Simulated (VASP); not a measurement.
# Sb2AsS2 (C2/m) in VASP: single point with r2SCAN

Aim: the single point of Sb2AsS2 with r2SCAN.

All numbers are computed with VASP 6.6.1; they aren't measurements. Logs are shortened: lines on timing, memory, paths and dates and some standing lists are left out, and cuts for length are marked.

**1. The cell of the first run**

Symmetry: C2/m, No. 12, monoclinic system. Conventional cell: a = 10.617 Å, b = 3.910 Å, c = 12.336 Å, α = 90.00°, β = 115.25°, γ = 90.00°. Within 3.3 Å of Sb (site symmetry m) lie 3 S at 2.50 to 3.26 Å and 2 As at 2.65 Å. Within 3.1 Å of Sb (site symmetry m) lie 5 S at 2.37 to 2.91 Å. As (site symmetry m) has 1 As at 2.44 Å and 2 Sb at 2.65 Å within 3.2 Å. Within 3.3 Å of S (site symmetry m) lie 3 Sb at 2.50 to 2.66 Å. S (site symmetry m) has 3 Sb at 2.37 to 2.91 Å within 3.1 Å.

**2. Single point, r2SCAN**

File POSCAR:

```
Sb2AsS2
1.0
    5.3086056600      1.9550483600      0.0000000000
    5.3086056600     -1.9550483600      0.0000000000
    5.2620282000      0.0000000000    -11.1570989900
Sb As S
4 2 4
Direct
    0.9548000000      0.9548000000      0.8245000000
    0.0452000000      0.0452000000      0.1755000000
    0.8119000000      0.8119000000      0.6021000000
    0.1881000000      0.1881000000      0.3979000000
    0.3942000000      0.3942000000      0.9844000000
    0.6058000000      0.6058000000      0.0156000000
    0.2114000000      0.2114000000      0.7624000000
    0.7886000000      0.7886000000      0.2376000000
    0.5937000000      0.5937000000      0.5916000000
    0.4063000000      0.4063000000      0.4084000000
```

File INCAR.step1:

```
  PREC = Accurate
  ENCUT = 520
  ISMEAR = -1
  SIGMA = 0.1
  LREAL = F
  LASPH = T
  NELM = 80
  NBANDS = 38
  GGA = PE
  ALGO = Normal
  EDIFF = 1E-4
  LWAVE = T
  LCHARG = F
```

File INCAR.step2:

```
  PREC = Accurate
  ENCUT = 520
  EDIFF = 1E-6
  ISMEAR = -1
  SIGMA = 0.1
  LREAL = F
  LASPH = T
  NELM = 80
  ALGO = Normal
  ISIF = 2
  LWAVE = F
  LCHARG = F
  METAGGA = R2SCAN
  LMIXTAU = T
  NBANDS = 38
  ISTART = 1
```

File KPOINTS:

```
Automatic mesh
0
Gamma
  7 7 3
```

Potentials or basis: VASP PAW PBE potentials, release 64 (Sb, As, S).

Run with:

```bash
$ cat potpaw_PBE.64/Sb/POTCAR potpaw_PBE.64/As/POTCAR potpaw_PBE.64/S/POTCAR > POTCAR
$ cp INCAR.step1 INCAR
$ mpirun -np 1 vasp_std > vasp.out
$ cp INCAR.step2 INCAR
$ mpirun -np 1 vasp_std > vasp.out
```

OUTCAR:

```text
PREC = Accurate
   ENCUT = 520
   EDIFF = 1E-6
   ISMEAR = -1
   LREAL = F
   LASPH = T
   NELM = 80
   ISIF = 2
   METAGGA = R2SCAN
   ISTART = 1

 ion  position               nearest neighbor table
   1  0.955  0.955  0.825-   7 2.50   5 2.65   5 2.65   9 3.26   9 3.26   3 3.66
   2  0.045  0.045  0.175-   8 2.50   6 2.65   6 2.65  10 3.26  10 3.26   4 3.66
   3  0.812  0.812  0.602-   9 2.37   7 2.66   7 2.66  10 2.91  10 2.91   1 3.66   4 3.70
   4  0.188  0.188  0.398-  10 2.37   8 2.66   8 2.66   9 2.91   9 2.91   2 3.66   3 3.70
   5  0.394  0.394  0.984-   6 2.44   1 2.65   1 2.65
   6  0.606  0.606  0.016-   5 2.44   2 2.65   2 2.65
   7  0.211  0.211  0.762-   1 2.50   3 2.66   3 2.66
   8  0.789  0.789  0.238-   2 2.50   4 2.66   4 2.66
   9  0.594  0.594  0.592-   3 2.37   4 2.91   4 2.91   1 3.26   1 3.26
  10  0.406  0.406  0.408-   4 2.37   3 2.91   3 2.91   2 3.26   2 3.26

  LATTYP: Found a base centered monoclinic cell.
 ALAT       =    10.6172113200
 B/A-ratio  =     0.3682790709
 C/A-ratio  =     1.1618599232
 COS(beta)  =    -0.4265686537

  Lattice vectors:

 A1 = (  -5.3086056600,  -1.9550483600,   0.0000000000)
 A2 = (  -5.3086056600,   1.9550483600,   0.0000000000)
 A3 = (   5.2620282000,   0.0000000000, -11.1570989900)

Analysis of symmetry for initial positions (statically):
=====================================================================
 Subroutine PRICEL returns:
 Original cell was already a primitive cell.

 Routine SETGRP: Setting up the symmetry group for a
 base centered monoclinic supercell.

 Subroutine GETGRP returns: Found  4 space group operations
 (whereof  4 operations were pure point group operations)
 out of a pool of  4 trial point group operations.

The static configuration has the point symmetry C_2h.

Analysis of symmetry for dynamics (positions and initial velocities):
=====================================================================
 Subroutine PRICEL returns:
 Original cell was already a primitive cell.

 Routine SETGRP: Setting up the symmetry group for a
 base centered monoclinic supercell.

 Subroutine GETGRP returns: Found  4 space group operations
 (whereof  4 operations were pure point group operations)
 out of a pool of  4 trial point group operations.

The dynamic configuration has the point symmetry C_2h.

 Subroutine INISYM returns: Found  4 space group operations
 (whereof  4 operations are pure point group operations),
 and found     1 'primitive' translations

----------------------------------------------------------------------------------------

                                     Primitive cell

  volume of cell :     231.5897

  direct lattice vectors                    reciprocal lattice vectors
     5.308605660  1.955048360  0.000000000     0.094186691  0.255748149  0.044421316
     5.308605660 -1.955048360  0.000000000     0.094186691 -0.255748149  0.044421316
     5.262028200  0.000000000-11.157098990     0.000000000  0.000000000 -0.089629034

  length of vectors
     5.657164320  5.657164320 12.335712328     0.276136745  0.276136745  0.089629034

  position of ions in fractional coordinates (direct lattice)
     0.954800000  0.954800000  0.824500000
     0.045200000  0.045200000  0.175500000
     0.811900000  0.811900000  0.602100000
     0.188100000  0.188100000  0.397900000
     0.394200000  0.394200000  0.984400000
     0.605800000  0.605800000  0.015600000
     0.211400000  0.211400000  0.762400000
     0.788600000  0.788600000  0.237600000
     0.593700000  0.593700000  0.591600000
     0.406300000  0.406300000  0.408400000

  ion indices of the primitive-cell ions
   primitive index   ion index
                 1           1
                 2           2
                 3           3
                 4           4
                 5           5
                 6           6
                 7           7
                 8           8
                 9           9
                10          10

----------------------------------------------------------------------------------------

 KPOINTS: Automatic mesh

Automatic generation of k-mesh.
 Grid dimensions read from file:
 generate k-points for:    7    7    3

 Generating k-lattice:

  Cartesian coordinates                     Fractional coordinates (reciprocal lattice)
     0.013455242  0.036535450  0.006345902     0.142857143 -0.000000000  0.000000000
     0.013455242 -0.036535450  0.006345902    -0.000000000  0.142857143  0.000000000
     0.000000000  0.000000000 -0.029876345     0.000000000  0.000000000  0.333333333

  Length of vectors
     0.039448106  0.039448106  0.029876345

  Shift w.r.t. Gamma in fractional coordinates (k-lattice)
     0.000000000  0.000000000  0.000000000

 Subroutine IBZKPT returns following result:
 ===========================================

 Found     44 irreducible k-points:

 Following reciprocal coordinates:
            Coordinates               Weight
  0.000000  0.000000  0.000000      1.000000
  0.142857  0.000000 -0.000000      4.000000
  0.285714  0.000000 -0.000000      4.000000
  0.428571  0.000000  0.000000      4.000000
  0.142857  0.142857 -0.000000      2.000000
  0.285714  0.142857 -0.000000      4.000000
[... 16 lines left out ...]
 -0.142857 -0.000000  0.333333      4.000000
  0.142857  0.142857  0.333333      2.000000
 [... further k-points ...]
   k-points           NKPTS =     44   k-points in BZ     NKDIM =     44   number of bands    NBANDS=     38
   number of dos      NEDOS =    301   number of ions     NIONS =     10
   total plane-waves  NPLWV = 169344
   dimension x,y,z NGX =    42 NGY =   42 NGZ =   96
   dimension x,y,z NGXF=    84 NGYF=   84 NGZF=  192
   ions per type =               4   2   4
   NGX,Y,Z   is equivalent  to a cutoff of  12.34, 12.34, 12.94 a.u.
   NGXF,Y,Z  is equivalent  to a cutoff of  24.68, 24.68, 25.88 a.u.
 SYSTEM =  unknown system
   PREC   = accura    normal or accurate (medium, high low for compatibility)
   ISTART =      1    job   : 0-new  1-cont  2-samecut
   ICHARG =      0    charge: 1-file 2-atom 10-const
   ISPIN  =      1    spin polarized calculation?
   LNONCOLLINEAR =      F non collinear calculations
   LSORBIT =      F    spin-orbit coupling
   LASPH  =      T    aspherical Exc in radial PAW
   ENCUT  =  520.0 eV  38.22 Ry    6.18 a.u.  10.52 10.52 22.94*2*pi/ulx,y,z
   NELM   =     80;   NELMIN=  2; NELMDL=  0     # of ELM steps
   EDIFF  = 0.1E-05   stopping-criterion for ELM
   LREAL  =      F    real-space projection
   EDIFFG = 0.1E-04   stopping-criterion for IOM
   NSW    =      0    number of steps for IOM
   IBRION =     -1    ionic relax: 0-MD 1-quasi-New 2-CG
   NFREE  =      0    steps in history (QN), initial steepest desc. (CG)
   ISIF   =      2    stress and relaxation
   ISYM   =      2    0-nonsym 1-usesym 2-fastsym
   POTIM  = 0.5000    time-step for ionic-motion
   TEBEG  =    0.0;   TEEND  =   0.0 temperature during run
   PSTRESS=    0.0 pullay stress
   NELECT =      54.0000    total number of electrons
   NUPDOWN=      -1.0000    fix difference up-down
   EMIN   =  10.00;   EMAX   =-10.00  energy-range for DOS
   EFERMI =   0.00;   METHOD = LEGACY
   ISMEAR =    -1;   SIGMA  =   0.10  broadening in eV -4-tet -1-fermi 0-gaus
   EFERMI_NEDOS =   21; number of points for ismear=-14 and -15
   IALGO  =     38    algorithm
   IMIX   =      4    mixing-type and parameters
     AMIX     =   0.40;   BMIX     =  1.00
     AMIX_MAG =   1.60;   BMIX_MAG =  1.00
  volume/ion in A,a.u.               =      23.16       156.28
  Fermi-wavevector in a.u.,A,eV,Ry     =   1.007627  1.904138 13.814153  1.015312
  Thomas-Fermi vector in A             =   2.140443
   LORBIT       =      0    0 simple, 1 ext, 2 COOP (PROOUT), +10 PAW based schemes
   METAGGA = R2SCAN    functional components
   LHFCALC =     F    Hartree Fock is set to
   AEXX    =    0.0000 exact exchange contribution
   IVDW    =     0    specifies the selected vdW correction
   LEPSILON=     F    determine dielectric tensor
   LRPA    =     F    only Hartree local field effects (RPA)
 non-spin polarized calculation
  energy-cutoff  :      520.00
  volume of cell :      231.59
 maximum number of plane-waves:      6269
 NGX is ok and might be reduce to    42
   NGX = 21   NGY = 21   NGZ = 45

 number of electron      53.9999998 magnetization

 Free energy of the ion-electron system (eV)
  ---------------------------------------------------
  ext. energy  EPLUGINS =         0.00000000
  ---------------------------------------------------
  free energy    TOTEN  =      -165.92128802 eV

  energy without entropy =     -165.91778589  energy(sigma->0) =     -165.91953696

 E-fermi :   6.7528     XC(G=0): -10.3180

 val. band max:        6.5188394948   @ k =   0.4286   0.4286   0.0000
 cond. band min:       7.1323067283   @ k =   0.4286   0.4286   0.0000
 fundamental gap:      0.6134672336
 Fermi energy:         6.7527760602

 k-point     1 :       0.0000    0.0000    0.0000
  band No.  band energies     occupation
      1      -9.3065      2.00000
      2      -8.5267      2.00000
      3      -7.8450      2.00000
      4      -6.6231      2.00000
      5      -6.6049      2.00000
      6      -4.9475      2.00000
[... 30 lines left out ...]
     37      10.7956      0.00000
     38      10.9217      0.00000

 k-point     2 :       0.1429    0.0000   -0.0000
  band No.  band energies     occupation
      1      -9.1412      2.00000
      2      -8.4056      2.00000
      3      -7.6975      2.00000
      4      -6.6817      2.00000
      5      -6.5416      2.00000
      6      -4.8063      2.00000
[... 30 lines left out ...]
     37      10.6455      0.00000
     38      11.0360      0.00000
[... 859 lines left out ...]
     37      10.5526      0.00000
     38      10.7718      0.00000

 k-point    24 :       0.1429    0.1429    0.3333
  band No.  band energies     occupation
      1      -9.2366      2.00000
      2      -8.5563      2.00000
      3      -7.6738      2.00000
      4      -6.8026      2.00000
      5      -6.5818      2.00000
      6      -5.1308      2.00000
[... 30 lines left out ...]
     37      10.5311      0.00000
     38      10.7807      0.00000

 [... further k-points ...]

------------------------ aborting loop because EDIFF is reached ----------------------------------------

  FORCE on cell =-STRESS in cart. coord.  units (eV):
  Direction    XX          YY          ZZ          XY          YZ          ZX
  --------------------------------------------------------------------------------------
  -------------------------------------------------------------------------------------
  Total        7.2235518      5.9957464      4.6136133      0.0000000      0.0000000     -2.2796071
  in kB       49.9737706     41.4796025     31.9177684      0.0000000      0.0000000    -15.7707131
  external PRESSURE =      41.1237138 kB  Pullay stress =       0.0000000 kB

 VOLUME and BASIS-vectors are now :
 -----------------------------------------------------------------------------
  energy-cutoff  :      520.00
  volume of cell :      231.59
      direct lattice vectors                 reciprocal lattice vectors
     5.308605660  1.955048360  0.000000000     0.094186691  0.255748149  0.044421316
     5.308605660 -1.955048360  0.000000000     0.094186691 -0.255748149  0.044421316
     5.262028200  0.000000000-11.157098990     0.000000000  0.000000000 -0.089629034

 POSITION                                       TOTAL-FORCE (eV/Angst)
 -----------------------------------------------------------------------------------
     14.47586      0.00000     -9.19903        -0.231409      0.000000      0.236199
      1.40338      0.00000     -1.95807         0.231409      0.000000     -0.236199
     11.78838      0.00000     -6.71769         0.457595      0.000000      0.165858
      4.09086      0.00000     -4.43941        -0.457595      0.000000     -0.165858
      9.36525      0.00000    -10.98305         0.244733      0.000000     -0.240173
      6.51399      0.00000     -0.17405        -0.244733      0.000000      0.240173
      6.25625      0.00000     -8.50617         0.211129      0.000000     -0.282089
      9.62299      0.00000     -2.65093        -0.211129      0.000000      0.282089
      9.41645      0.00000     -6.60054        -0.478916      0.000000      0.688179
      6.46279      0.00000     -4.55656         0.478916      0.000000     -0.688179
 -----------------------------------------------------------------------------------
    total drift:                                0.000000     -0.000000      0.000000

  FREE ENERGIE OF THE ION-ELECTRON SYSTEM (eV)
  ---------------------------------------------------
  free  energy   TOTEN  =      -165.9212880203 eV

  energy  without entropy=     -165.9177858933  energy(sigma->0) =     -165.91953696
```

Wall time 15 min (1 thread of Intel Xeon 6975P-C (Granite Rapids), shared host); peak memory 0.65 GiB.

What came out:

| Property | Result |
| --- | --- |
| Free energy | -165.9213 eV |
| Pressure | 4.1 GPa |
| Largest force | 0.838 eV/Å |
| Band gap on the k mesh | 0.61 eV |

Forces on the atoms (eV/Å):
```
Sb  -0.231  0.000  0.236
Sb   0.231  0.000 -0.236
Sb   0.458  0.000  0.166
Sb  -0.458  0.000 -0.166
As   0.245  0.000 -0.240
As  -0.245  0.000  0.240
S    0.211  0.000 -0.282
S   -0.211  0.000  0.282
S   -0.479  0.000  0.688
S    0.479  0.000 -0.688
```

Caveat: the cell stands under pressure; the PAW data sets were made with another functional, which shifts forces and pressure a little; spin-orbit coupling is left out, which moves the levels of the heavy elements. r2SCAN opens gaps a little over a GGA but as a rule still falls short of measured ones.
